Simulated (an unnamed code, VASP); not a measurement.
**Ca2Ge in two plane-wave programs**

Wanted: the spread between two codes on one cell, functional and k mesh. The cell comes out of the VASP series on this material, whose earlier steps may have relaxed, scaled or displaced it; both programs get it as it stands.

Main program and level: unnamed code; plane waves, with VASP 6.6.1 beside it; zone-centre phonons at LDA.

In doubt: the program warns that the response may not be converged on this k-mesh, which bears on the force constants and all frequencies.

## Step 1: The starting structure

Symmetry: Fm-3m, No. 225, cubic system. Conventional cell: a = 7.187 Å, b = 7.187 Å, c = 7.187 Å, α = 90.00°, β = 90.00°, γ = 90.00°. Nearest to Ca lie 4 Ge at 3.11 Å. Nearest to Ge lie 8 Ca at 3.11 Å. Farther neighbours are not listed.

## Step 2: unnamed code: zone-centre phonons, LDA

The unnamed code runs on its default PAW (the set named soft_2) files.

Second derivatives magnify differences that forces hide, and they need a tight electronic threshold.

input.yaml reads:

```yaml
crystal:
  lattice:
    - [0.0, 3.593705, 3.593705]
    - [3.593705, 0.0, 3.593705]
    - [3.593705, 3.593705, 0.0]
  atoms:
    - { symbol: Ca, position: [0.75, 0.75, 0.75] }
    - { symbol: Ca, position: [0.25, 0.25, 0.25] }
    - { symbol: Ge, position: [0.0, 0.0, 0.0] }
hamiltonian:
  xc: lda
  pseudopotentials: { kind: paw }
kpoints:
  mp_grid: { grid: [10, 10, 10] }
scf:
  occupations: { method: fixed }
phonons:
  method: dfpt
  qpoints: [[0, 0, 0]]
  dielectric: true
  rigid_motions: translations
```

Command:

```
$ dft run input.yaml --threads 4 --pin off --max-ram 9216MiB --backend cpu --events-out ev --progress --plain --runs-dir out
```

Numbers of over 12 decimals in the logs are rounded to 6 here.

The program printed:

```text
Engine: dft, aarch64-unknown-linux-gnu
Pseudopotentials: kind: paw
Pseudopotential: Ca, paw, valence charge 10, recommended cutoff 420 eV (normal), Ca.paw
Pseudopotential: Ge, paw, valence charge 14, recommended cutoff 420 eV (normal), Ge.paw
Functional definition: SPW92
  exchange = slater_x
  correlation = pw_c
Crystal: 3 atoms, lattice volume = 92.823 Å³
Basis set: ecut = 420 eV, 1837 PW (Γ), exchange–correlation on 72×72×72 points (8 copies of the dense FFT grid, shifted against one another)
Bands: 21, of which v1, the nominal top of the filled ones, is band 17 counted from 1 (16 counted from 0)
Symmetry: 48 space group operations
k-points: 171 of 1000 (irreducible under 4 space group operations, time reversal used)
Non-local potential: Ca, projectors of the file, l = 0: 3, l = 1: 2, l = 2: 2
Non-local potential: Ge, projectors of the file, l = 0: 2, l = 1: 2, l = 2: 3, l = 3: 1
PAW form: soft (Blöchl's): semilocal exchange-correlation on the pseudo side does not see the compensation charge
PAW frozen core: Ca, regenerated for the run's functional, and the local potential with it (the file was generated under x = pbe(κ = 0.804, μ = 0.219515), c = pbe(β = 0.066725))
PAW frozen core: Ge, regenerated for the run's functional, and the local potential with it (the file was generated under x = pbe(κ = 0.804, μ = 0.219515), c = pbe(β = 0.066725))
PAW one-centre angular grid: Ca, 110 points (default); XC on 64 Gauss nodes
PAW one-centre angular grid: Ge, 590 points (default); XC on 64 Gauss nodes
Initial density: superposition of atomic densities (neutral atoms: chi_scale 0, normalization atom), corrected by the library's trained network
Initial wavefunctions: pseudopotential atomic-orbital guess
Functional: x = slater, c = lda
SCF iter   1: F=—  HF=-7762.850165 eV  |F-HF|=—  |Δ(HF+E_count)|=         —  Δρ=4.64e-3  dr2=1.19e-2  ethr=1.77e-3  ⟨swp⟩=4.4  Hψ=14846  notcnv=0  defer=198
preconditioner: auto → none  [insulator: Δε(μ)=0.561 eV  Ē_g=4.749 eV  n_scr=14 (ndim 8)  ℏωp=10.9 eV  f_vac=0.008  ε∞_Penn≈6.3]
SCF iter   2: F=—  HF=-7762.849190 eV  |F-HF|=—  |Δ(HF+E_count)|=   9.74e-4  Δρ=2.06e-3  dr2=2.76e-3  ethr=3.49e-5  ⟨swp⟩=3.1  Hψ=8222  notcnv=0  defer=330
SCF iter   3: F=—  HF=-7762.849208 eV  |F-HF|=—  |Δ(HF+E_count)|=   1.78e-5  Δρ=8.42e-4  dr2=6.42e-4  ethr=8.13e-6  ⟨swp⟩=2.2  Hψ=4622  notcnv=0  defer=339
SCF iter   4: F=—  HF=-7762.849108 eV  |F-HF|=—  |Δ(HF+E_count)|=   1.00e-4  Δρ=1.89e-4  dr2=2.70e-5  ethr=1.89e-6  ⟨swp⟩=2.0  Hψ=6501  notcnv=0  defer=334
SCF iter   5: F=—  HF=-7762.849094 eV  |F-HF|=—  |Δ(HF+E_count)|=   1.37e-5  Δρ=2.19e-5  dr2=5.08e-7  ethr=7.95e-8  ⟨swp⟩=2.0  Hψ=6156  notcnv=0  defer=72
SCF iter   6: F=—  HF=-7762.849094 eV  |F-HF|=—  |Δ(HF+E_count)|=   2.38e-7  Δρ=6.09e-6  dr2=1.44e-8  ethr=1.49e-9  ⟨swp⟩=2.0  Hψ=4247  notcnv=0  defer=25
SCF iter   7: F=—  HF=-7762.849094 eV  |F-HF|=—  |Δ(HF+E_count)|=   5.37e-9  Δρ=5.43e-7  dr2=1.12e-10  ethr=4.24e-11  ⟨swp⟩=3.0  Hψ=6623  notcnv=0  defer=25
SCF iter   8: F=-7762.849094 eV  HF=-7762.849094 eV  |F-HF|=0.00e0  |Δ(HF+E_count)|=  5.46e-12  Δρ=5.16e-8  dr2=2.58e-12  ethr=1.00e-12  ⟨swp⟩=9.3  Hψ=22604  notcnv=0
SCF 1 converged in 8 iterations: F = -7762.849094 eV  dr2 = 2.58e-12
  greatest PAW one-centre occupation: 0.998 electrons in one spin orbital (limit 2), on the Ge atom at site 2 (counted from 0), in its partial waves of l = 2
NSCF: frozen V_eff on 2 k-points
DFPT response loops at Γ: preconditioner auto → Resta (q_TF=auto, 2.308 Å⁻¹)  ε∞=10.4 (no band partly filled); β = 1.00, the filter's whole step (`scf.mixing.beta` (0.50) is not read by the response loops at its default; to damp them type it under 1.00, their step now; it binds the ground state too); Broyden in place of MSR1
── the response to a field inside a basis, on 10×10×10 k-points: an SCF that follows is theirs, and a resumed run solves both again ──
Bands: 18, of which v1, the nominal top of the filled ones, is band 17 counted from 1 (16 counted from 0)
k-points: 110 of 1000 (irreducible under 12 space group operations)
Initial density: handed on by an earlier stage of this run
Initial wavefunctions: pseudopotential atomic-orbital guess (no wavefunctions were taken with the density)
Eigensolver: Dense (110 Hₖ)
SCF iter   1: F=—  HF=-7762.845379 eV  |F-HF|=—  |Δ(HF+E_count)|=         —  Δρ=6.74e-5  dr2=1.20e-6  ethr=1.00e-1
preconditioner: auto → none  [insulator: Δε(μ)=0.601 eV  Ē_g=3.745 eV  n_scr=14 (ndim 8)  ℏωp=10.9 eV  f_vac=0.017  ε∞_Penn≈9.5]
SCF iter   2: F=—  HF=-7762.845378 eV  |F-HF|=—  |Δ(HF+E_count)|=   9.34e-7  Δρ=5.23e-5  dr2=1.11e-6  ethr=3.54e-9
SCF iter   3: F=—  HF=-7762.845378 eV  |F-HF|=—  |Δ(HF+E_count)|=   2.47e-7  Δρ=1.47e-5  dr2=3.21e-7  ethr=3.28e-9
SCF iter   4: F=-7762.845378 eV  HF=-7762.845378 eV  |F-HF|=1.04e-8  |Δ(HF+E_count)|=   1.11e-7  Δρ=3.44e-6  dr2=1.59e-8  ethr=9.45e-10
SCF 1 converged in 4 iterations: F = -7762.845378 eV  dr2 = 1.59e-8
DFPT response loops at Γ: preconditioner auto → Resta (q_TF=auto, 2.308 Å⁻¹)  ε∞=10.0 (no band partly filled); β = 1.00, the filter's whole step (`scf.mixing.beta` (0.50) is not read by the response loops at its default; to damp them type it under 1.00, their step now; it binds the ground state too); Broyden in place of MSR1
WARN: field response: ε∞ stands inside a basis, on 10×10×10 points; the force constants stand on the 10×10×10 k-mesh, whose period is 12.70 times the interband length at k = (0.0000, -0.5000, -0.5000), direct gap 0.550 eV, under 14: take them and everything formed from them as unconverged, and compare with a denser kpoints.mp_grid
SCF converged after 8 iterations
Free energy (F): -7762.849094 eV
Harris-Foulkes:  -7762.849094 eV  (|F-HF|=0.00e0)
Internal energy: -7762.849094 eV  (E = F + TS)
E sigma→0 (E₀):  -7762.849094 eV
Fermi energy:    5.540373 eV
--- Per-component energies (eV) ---
  E_band       = -476.250986
  E_kinetic    = 665.635306
  E_local      = -4317.147560  (includes V_loc(G=0)·N_el)
  E_nonlocal   = 555.002253
  E_hartree    = 1736.536486
  E_xc         = -344.905644
  E_vxc        = -404.173114  (∫ρ·V_xc dr)
  E_paw        = -3573.521282  (= ΣΔE_a)
  E_vpaw       = -448.641131  (= ΣTr[D̂ρ^β])
  E_aug_tail   = 0.000332  (compensation charges beyond the density's cutoff)
  E_ewald      = -2486.923642
  E_core_change = 2.474658  (= ΣΔE_core)
  E_smearing   = -0.000000  (= −TS)
  E_closure    = -0.000000  (closes the sum)
  Σ components = -7762.849094   (vs F -7762.849094, Δ=0.00e0)
--- Band table (eV; the first three rows and the last of 171) ---
  k-point 0: bands = [... 13 lower, -1.7731, 5.1467, 5.1467, 5.1467, 6.7098, 7.3567, 7.3567, 10.4881]
  k-point 1: bands = [... 13 lower, -1.7257, 4.8433, 5.1765, 5.1765, 7.1421, 7.3848, 7.3848, 10.0642]
  k-point 2: bands = [... 13 lower, -1.5973, 4.3518, 5.2554, 5.2554, 7.4745, 7.4745, 7.9338, 9.4757]
  k-point 170: bands = [... 13 lower, -1.0732, 4.1933, 4.3876, 5.3112, 6.7133, 8.0765, 8.1274, 8.7710]
--- Phonons (Γ-DFPT): 2 representative perturbations + reference, on 171 of 1000 k-points (Σ response iterations 6) ---
  k mesh reduced under 4 symmetry operations, with k and −k counted as one. Each operation leaves every solved perturbation unchanged. A smaller set is not considered because the run solves the response to a homogeneous field
  ASR residual: 1.362e-5 → 0.000e0 eV/Å²; symmetrization residual: 4.901e-6 eV/Å²
  ASR residual per site (eV/Å²): 1.36e-5 1.36e-5 6.53e-6
  Γ frequencies (cm⁻¹): 0.00 0.00 0.00 145.16 145.16 145.16 178.24 178.24 178.24
  ε∞ (high-frequency dielectric tensor):
       12.670514     0.000000     0.000000
        0.000000    12.670514     0.000000
        0.000000     0.000000    12.670514
  ε⁰ (static dielectric tensor: ions relaxed, cell fixed):
       21.276433    -0.000000     0.000000
       -0.000000    21.276433     0.000000
        0.000000     0.000000    21.276433
  ε⁰ − ε∞ (ionic part):
        8.605920    -0.000000     0.000000
       -0.000000     8.605920     0.000000
        0.000000     0.000000     8.605920
  softest optical mode at Γ: 145.16 cm⁻¹; the repairs (sum rule, projections) moved no ω² at Γ by more than (0.63 cm⁻¹)²
  Born effective charges Z* (e; rows j = field, columns β = displacement):
    site 0:
         1.80513    0.00000   -0.00000
        -0.00000    1.80513    0.00000
         0.00000    0.00000    1.80513
    site 1:
         1.80513    0.00000    0.00000
         0.00000    1.80513    0.00000
        -0.00000    0.00000    1.80513
    site 2:
        -3.61025   -0.00000    0.00000
         0.00000   -3.61025   -0.00000
         0.00000   -0.00000   -3.61025
  Z* charge neutrality: 2.198e-3 e pre-enforcement
  solved inside a basis spanned on kpoints, on 10×10×10 k-points, its susceptibility summed on 14×14×14: ε∞ is read to err by 3.6e-2, Z* by 1.6e-2 e (field_mesh: kpoints solves on kpoints); Z* is corrected for what the basis lacks
  optical modes at Γ without the LO–TO term, one row a degenerate level:
      ω (cm⁻¹)  modes    IR ((D/Å)²/amu)
        145.16      3            23.6750
        178.24      3             0.0000
  optical modes at Γ + LO–TO along q̂ = [1.0000, 0.0000, 0.0000]:
      ω (cm⁻¹)  modes    IR ((D/Å)²/amu)
        145.16      2            15.7833
        178.24      3             0.0000
        188.10      1             7.8917
  optical modes at Γ + LO–TO along q̂ = [0.0000, 1.0000, 0.0000]:
      ω (cm⁻¹)  modes    IR ((D/Å)²/amu)
        145.16      2            15.7833
        178.24      3             0.0000
        188.10      1             7.8917
  optical modes at Γ + LO–TO along q̂ = [0.0000, 0.0000, 1.0000]:
      ω (cm⁻¹)  modes    IR ((D/Å)²/amu)
        145.16      2            15.7833
        178.24      3             0.0000
        188.10      1             7.8917
--- Phonons (arbitrary-q DFPT): 1 explicit q-point ---
  q = [0, 0, 0] (of the zone-centre solve; hermiticity 3.01e-6, symmetrization 8.72e-8): -0.00 0.00 0.00 145.16 145.16 145.16 178.24 178.24 178.24
  sum rule: each row above includes the acoustic sum rule's correction from the zone centre's row sums; it moved no ω² by more than (0.30 cm⁻¹)²
```

The job ended after 64 s (4 threads of Arm Neoverse V1, shared host; peak memory 1.5 GiB; 4.1 min of CPU time).

(Continued in part 2 of 3.)

[Lines on the potential files, build, host, timing and source positions are cut from VASP's logs without a mark.]

[Logs are printed without paths, hosts, clocks, repeated set-up lines and the standing remarks that a program may print on its own settings, such as how far it seeks lower states.]

[Hosts, paths, dates, database ids (printed as entryN), source tags and the programs' standing remarks are cut or masked in the printed files.]
